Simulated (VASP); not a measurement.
# LaGa3Pd2 in VASP: single point with r2SCAN

Aim: the single point of LaGa3Pd2 with r2SCAN.

All numbers are computed with VASP 6.6.1; they aren't measurements. Logs are shortened: lines on timing, memory, paths and dates and some standing lists are left out, and cuts for length are marked.

### 1 The cell of the first run

The typed cell holds 6 atoms: a = 5.484 Å, b = 5.484 Å, c = 4.307 Å, α = 90.00°, β = 90.00°, γ = 120.00°.

### 2 Single point, r2SCAN

Input file POSCAR:

```
LaGa3Pd2
1.0
    5.4839910000      0.0000000000      0.0000000000
   -2.7419950000      4.7492760000      0.0000000000
    0.0000000000      0.0000000000      4.3073320000
Ga La Pd
3 1 2
Direct
    0.5000000000      0.0000000000      0.5000000000
    0.5000000000      0.5000000000      0.5000000000
    0.0000000000      0.5000000000      0.5000000000
    0.0000000000      0.0000000000      0.0000000000
    0.3333000000      0.6667000000      0.0000000000
    0.6666000000      0.3333000000      0.0000000000
```

Input file INCAR.step1:

```
ALGO = Normal
EDIFF = 1E-4
ENCUT = 520
GGA = PE
ISMEAR = 0
LASPH = True
LCHARG = False
LREAL = False
LWAVE = True
NBANDS = 44
NELM = 60
PREC = Accurate
SIGMA = 0.0299
```

Input file INCAR.step2:

```
ALGO = Normal
EDIFF = 1E-7
ENCUT = 520
ISIF = 2
ISMEAR = 0
ISTART = 1
LASPH = True
LCHARG = False
LMIXTAU = True
LREAL = False
LWAVE = False
METAGGA = R2SCAN
NBANDS = 44
NELM = 60
PREC = Accurate
SIGMA = 0.0299
```

Input file KPOINTS:

```
k-points
0
Gamma
  7 7 8
```

Potentials or basis: VASP PAW PBE potentials, release 64 (Ga_d, La, Pd).

Run with:

```sh
$ cat potpaw_PBE.64/Ga_d/POTCAR potpaw_PBE.64/La/POTCAR potpaw_PBE.64/Pd/POTCAR > POTCAR
$ cp INCAR.step1 INCAR
$ mpirun -np 1 vasp_std > vasp.out
$ cp INCAR.step2 INCAR
$ mpirun -np 1 vasp_std > vasp.out
```

OUTCAR:

```text
EDIFF = 1E-7
   ENCUT = 520
   ISIF = 2
   ISMEAR = 0
   ISTART = 1
   LASPH = True
   LREAL = False
   METAGGA = R2SCAN
   NELM = 60
   PREC = Accurate

 ion  position               nearest neighbor table
   1  0.500  0.000  0.500-   6 2.67   6 2.67   5 2.67   5 2.67   2 2.74   2 2.74   3 2.74   3 2.74

   2  0.500  0.500  0.500-   6 2.67   6 2.67   5 2.67   5 2.67   3 2.74   3 2.74   1 2.74   1 2.74

   3  0.000  0.500  0.500-   5 2.67   5 2.67   6 2.67   6 2.67   2 2.74   2 2.74   1 2.74   1 2.74

   4  0.000  0.000  0.000-   5 3.17   6 3.17   6 3.17   5 3.17   5 3.17   6 3.17
   5  0.333  0.667  0.000-   3 2.67   3 2.67   1 2.67   1 2.67   2 2.67   2 2.67   4 3.17   6 3.17
                             6 3.17   4 3.17   6 3.17   4 3.17
   6  0.667  0.333  0.000-   2 2.67   2 2.67   1 2.67   1 2.67   3 2.67   3 2.67   4 3.17   5 3.17
                             4 3.17   5 3.17   5 3.17   4 3.17

  LATTYP: Found a hexagonal cell.
 ALAT       =     5.4839910000
 C/A-ratio  =     0.7854374670

  Lattice vectors:

 A1 = (   5.4839910000,   0.0000000000,   0.0000000000)
 A2 = (  -2.7419950000,   4.7492760000,   0.0000000000)
 A3 = (   0.0000000000,   0.0000000000,   4.3073320000)

Analysis of symmetry for initial positions (statically):
=====================================================================
 Subroutine PRICEL returns:
 Original cell was already a primitive cell.

 Routine SETGRP: Setting up the symmetry group for a
 hexagonal supercell.

 Subroutine GETGRP returns: Found  4 space group operations
 (whereof  4 operations were pure point group operations)
 out of a pool of 24 trial point group operations.

The static configuration has the point symmetry C_2v.

Analysis of symmetry for dynamics (positions and initial velocities):
=====================================================================
 Subroutine PRICEL returns:
 Original cell was already a primitive cell.

 Routine SETGRP: Setting up the symmetry group for a
 hexagonal supercell.

 Subroutine GETGRP returns: Found  4 space group operations
 (whereof  4 operations were pure point group operations)
 out of a pool of 24 trial point group operations.

The dynamic configuration has the point symmetry C_2v.

 Subroutine INISYM returns: Found  4 space group operations
 (whereof  4 operations are pure point group operations),
 and found     1 'primitive' translations

----------------------------------------------------------------------------------------

                                     Primitive cell

  volume of cell :     112.1844

  direct lattice vectors                    reciprocal lattice vectors
     5.483991000  0.000000000  0.000000000     0.182348950  0.105279185  0.000000000
    -2.741995000  4.749276000  0.000000000     0.000000000  0.210558409  0.000000000
     0.000000000  0.000000000  4.307332000     0.000000000  0.000000000  0.232162276

  length of vectors
     5.483991000  5.483991166  4.307332000     0.210558416  0.210558409  0.232162276

  position of ions in fractional coordinates (direct lattice)
     0.500000000  0.000000000  0.500000000
     0.500000000  0.500000000  0.500000000
     1.000000000  0.500000000  0.500000000
     0.000000000  0.000000000  0.000000000
     0.333300000  0.666700000  0.000000000
     0.666600000  0.333300000  0.000000000

  ion indices of the primitive-cell ions
   primitive index   ion index
                 1           1
                 2           2
                 3           3
                 4           4
                 5           5
                 6           6

----------------------------------------------------------------------------------------

 KPOINTS: k-points

Automatic generation of k-mesh.
 Grid dimensions read from file:
 generate k-points for:    7    7    8

 Generating k-lattice:

  Cartesian coordinates                     Fractional coordinates (reciprocal lattice)
     0.026049850  0.015039884  0.000000000     0.142857143 -0.000000000  0.000000000
     0.000000000  0.030079773  0.000000000     0.000000000  0.142857143  0.000000000
     0.000000000  0.000000000  0.029020284     0.000000000  0.000000000  0.125000000

  Length of vectors
     0.030079774  0.030079773  0.029020284

  Shift w.r.t. Gamma in fractional coordinates (k-lattice)
     0.000000000  0.000000000  0.000000000

 Subroutine IBZKPT returns following result:
 ===========================================

 Found     80 irreducible k-points:

 Following reciprocal coordinates:
            Coordinates               Weight
  0.000000  0.000000  0.000000      1.000000
  0.142857  0.000000  0.000000      4.000000
  0.000000  0.142857  0.000000      2.000000
  0.285714  0.000000  0.000000      4.000000
  0.000000  0.285714  0.000000      2.000000
  0.428571  0.000000  0.000000      4.000000
[... 16 lines left out ...]
  0.000000  0.428571  0.125000      4.000000
  0.142857  0.142857  0.125000      8.000000
 [... further k-points ...]
   k-points           NKPTS =     80   k-points in BZ     NKDIM =     80   number of bands    NBANDS=     44
   number of dos      NEDOS =    301   number of ions     NIONS =      6
   total plane-waves  NPLWV =  56448
   dimension x,y,z NGX =    42 NGY =   42 NGZ =   32
   dimension x,y,z NGXF=    84 NGYF=   84 NGZF=   64
   ions per type =               3   1   2
   NGX,Y,Z   is equivalent  to a cutoff of  12.73, 12.73, 12.35 a.u.
   NGXF,Y,Z  is equivalent  to a cutoff of  25.46, 25.46, 24.70 a.u.
 SYSTEM =  unknown system
   PREC   = accura    normal or accurate (medium, high low for compatibility)
   ISTART =      1    job   : 0-new  1-cont  2-samecut
   ICHARG =      0    charge: 1-file 2-atom 10-const
   ISPIN  =      1    spin polarized calculation?
   LNONCOLLINEAR =      F non collinear calculations
   LSORBIT =      F    spin-orbit coupling
   LASPH  =      T    aspherical Exc in radial PAW
   ENCUT  =  520.0 eV  38.22 Ry    6.18 a.u.  10.20 10.20  8.01*2*pi/ulx,y,z
   NELM   =     60;   NELMIN=  2; NELMDL=  0     # of ELM steps
   EDIFF  = 0.1E-06   stopping-criterion for ELM
   LREAL  =      F    real-space projection
   EDIFFG = 0.1E-05   stopping-criterion for IOM
   NSW    =      0    number of steps for IOM
   IBRION =     -1    ionic relax: 0-MD 1-quasi-New 2-CG
   NFREE  =      0    steps in history (QN), initial steepest desc. (CG)
   ISIF   =      2    stress and relaxation
   ISYM   =      2    0-nonsym 1-usesym 2-fastsym
   POTIM  = 0.5000    time-step for ionic-motion
   TEBEG  =    0.0;   TEEND  =   0.0 temperature during run
   PSTRESS=    0.0 pullay stress
   NELECT =      70.0000    total number of electrons
   NUPDOWN=      -1.0000    fix difference up-down
   EMIN   =  10.00;   EMAX   =-10.00  energy-range for DOS
   EFERMI =   0.00;   METHOD = LEGACY
   ISMEAR =     0;   SIGMA  =   0.03  broadening in eV -4-tet -1-fermi 0-gaus
   EFERMI_NEDOS =   21; number of points for ismear=-14 and -15
   IALGO  =     38    algorithm
   IMIX   =      4    mixing-type and parameters
     AMIX     =   0.40;   BMIX     =  1.00
     AMIX_MAG =   1.60;   BMIX_MAG =  1.00
  volume/ion in A,a.u.               =      18.70       126.18
  Fermi-wavevector in a.u.,A,eV,Ry     =   1.398932  2.643599 26.626757  1.957011
  Thomas-Fermi vector in A             =   2.522042
   LORBIT       =      0    0 simple, 1 ext, 2 COOP (PROOUT), +10 PAW based schemes
   METAGGA = R2SCAN    functional components
   LHFCALC =     F    Hartree Fock is set to
   AEXX    =    0.0000 exact exchange contribution
   IVDW    =     0    specifies the selected vdW correction
   LEPSILON=     F    determine dielectric tensor
   LRPA    =     F    only Hartree local field effects (RPA)
 non-spin polarized calculation
 Gauss-broadening in eV      SIGMA  =   0.03
  energy-cutoff  :      520.00
  volume of cell :      112.18
 maximum number of plane-waves:      3040
 NGX is ok and might be reduce to    42
   NGX = 21   NGY = 21   NGZ = 17

 number of electron      70.0000021 magnetization

 Free energy of the ion-electron system (eV)
  ---------------------------------------------------
  ext. energy  EPLUGINS =         0.00000000
  ---------------------------------------------------
  free energy    TOTEN  =      -114.80328857 eV

  energy without entropy =     -114.80189212  energy(sigma->0) =     -114.80259035

 E-fermi :   8.1921     XC(G=0): -12.5852

 val. band max:        8.1885287827   @ k =   0.4286   0.2857   0.3750
 cond. band min:       8.2160222572   @ k =   0.2857   0.0000   0.3750
 fundamental gap:      0.0274934745
 Fermi energy:         8.1921415656

 k-point     1 :       0.0000    0.0000    0.0000
  band No.  band energies     occupation
      1     -25.5383      2.00000
      2      -8.9008      2.00000
      3      -8.9007      2.00000
      4      -8.7755      2.00000
      5      -7.4133      2.00000
      6      -7.2894      2.00000
[... 36 lines left out ...]
     43      11.0043      0.00000
     44      11.0684      0.00000

 k-point     2 :       0.1429    0.0000    0.0000
  band No.  band energies     occupation
      1     -25.5379      2.00000
      2      -8.9160      2.00000
      3      -8.9020      2.00000
      4      -8.7787      2.00000
      5      -7.3919      2.00000
      6      -7.2842      2.00000
[... 36 lines left out ...]
     43      10.9613      0.00000
     44      11.0270      0.00000

 k-point     3 :       0.0000    0.1429    0.0000
  band No.  band energies     occupation
      1     -25.5379      2.00000
      2      -8.9160      2.00000
      3      -8.9020      2.00000
      4      -8.7787      2.00000
      5      -7.3919      2.00000
      6      -7.2841      2.00000
[... 36 lines left out ...]
     43      10.9613      0.00000
     44      11.0271      0.00000

 k-point     4 :       0.2857    0.0000    0.0000
  band No.  band energies     occupation
      1     -25.5369      2.00000
      2      -8.9489      2.00000
      3      -8.9048      2.00000
      4      -8.7860      2.00000
      5      -7.3417      2.00000
      6      -7.2635      2.00000
[... 882 lines left out ...]
     43      10.9326      0.00000
     44      11.1295      0.00000

 k-point    23 :       0.0000    0.4286    0.1250
  band No.  band energies     occupation
      1     -25.5342      2.00000
      2      -8.9650      2.00000
      3      -8.9033      2.00000
      4      -8.8286      2.00000
      5      -7.3088      2.00000
      6      -7.2086      2.00000
[... 36 lines left out ...]
     43      10.9326      0.00000
     44      11.1124      0.00000

 k-point    24 :       0.1429    0.1429    0.1250
  band No.  band energies     occupation
      1     -25.5352      2.00000
      2      -8.9332      2.00000
      3      -8.9039      2.00000
      4      -8.8238      2.00000
      5      -7.3504      2.00000
      6      -7.2748      2.00000
[... 36 lines left out ...]
     43      10.9541      0.00000
     44      11.0110      0.00000

 [... further k-points ...]

------------------------ aborting loop because EDIFF is reached ----------------------------------------

  FORCE on cell =-STRESS in cart. coord.  units (eV):
  Direction    XX          YY          ZZ          XY          YZ          ZX
  --------------------------------------------------------------------------------------
  -------------------------------------------------------------------------------------
  Total       -1.4585544     -1.4575967     -1.0287620     -0.0000002      0.0000000      0.0000000
  in kB      -20.8305493    -20.8168719    -14.6924096     -0.0000022      0.0000000      0.0000000
  external PRESSURE =     -18.7799436 kB  Pullay stress =       0.0000000 kB

 VOLUME and BASIS-vectors are now :
 -----------------------------------------------------------------------------
  energy-cutoff  :      520.00
  volume of cell :      112.18
      direct lattice vectors                 reciprocal lattice vectors
     5.483991000  0.000000000  0.000000000     0.182348950  0.105279185  0.000000000
    -2.741995000  4.749276000  0.000000000     0.000000000  0.210558409  0.000000000
     0.000000000  0.000000000  4.307332000     0.000000000  0.000000000  0.232162276

 POSITION                                       TOTAL-FORCE (eV/Angst)
 -----------------------------------------------------------------------------------
      2.74200      0.00000      2.15367         0.000241      0.000000      0.000000
      1.37100      2.37464      2.15367        -0.000411      0.000376      0.000000
     -1.37100      2.37464      2.15367        -0.000411     -0.000376      0.000000
      0.00000      0.00000      0.00000        -0.001049      0.000000      0.000000
     -0.00027      3.16634      0.00000         0.000815     -0.000738      0.000000
      2.74172      1.58293      0.00000         0.000815      0.000738      0.000000
 -----------------------------------------------------------------------------------
    total drift:                               -0.000015     -0.000000      0.000000

  FREE ENERGIE OF THE ION-ELECTRON SYSTEM (eV)
  ---------------------------------------------------
  free  energy   TOTEN  =      -114.8032885739 eV

  energy  without entropy=     -114.8018921168  energy(sigma->0) =     -114.80259035
```

It took 24 min on 1 thread of Intel Xeon 8259CL, shared host; peak memory 0.53 GiB.

What came out:

| Property | Result |
| --- | --- |
| Free energy | -114.8033 eV |
| Pressure | -1.9 GPa |
| Band gap on the k mesh | zero (bands 35 and 36 overlap by 1.96 eV) |

Stress tensor (GPa, compression positive):
```
-2.08  0.00  0.00
 0.00 -2.08  0.00
 0.00  0.00 -1.47
```

Caveat: the PAW data sets were made with another functional, which shifts forces and pressure a little; spin-orbit coupling is left out, which moves the levels of the heavy elements.

The gap in the log of VASP goes by the Fermi energy; the results here count the filled bands.